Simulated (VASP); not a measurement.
Y2Pb5 (a cell with a defect), 7 atoms in the cell. The cell holds a defect, 7 atoms: a = 4.844 Å, b = 4.844 Å, c = 9.688 Å, α = 90.00°, β = 90.00°, γ = 90.00°. 

- Program: VASP 6.6.1
- Task: single point
- Functional: PBE
- Potentials or basis: VASP PAW PBE potentials, release 64 (Y_sv, Pb_d)
- Cutoff: 520 eV
- k mesh: 3 × 3 × 2
- Occupations: methfessel-paxton, width 0.15 eV
- Spin: no spin polarisation
- Dipole correction: no
- Further INCAR settings: ALGO = Fast; EDIFF = 1e-06; NBANDS = 55

Potentials or basis: VASP PAW PBE potentials, release 64 (Y_sv, Pb_d).

Run with:

```console
$ cat potpaw_PBE.64/Y_sv/POTCAR potpaw_PBE.64/Pb_d/POTCAR > POTCAR
$ mpirun -np 1 vasp_std > vasp.out
```

Hardware: 1 thread of Intel(R) Xeon(R) Platinum 8488C (Sapphire Rapids) (shared host).

How long does it take, and how much memory?

Wall time 6.3 min on 1 thread of Intel(R) Xeon(R) Platinum 8488C (Sapphire Rapids), with other jobs on the host, peak memory 0.35 GiB. Counts: scf iterations 35, k points 10.
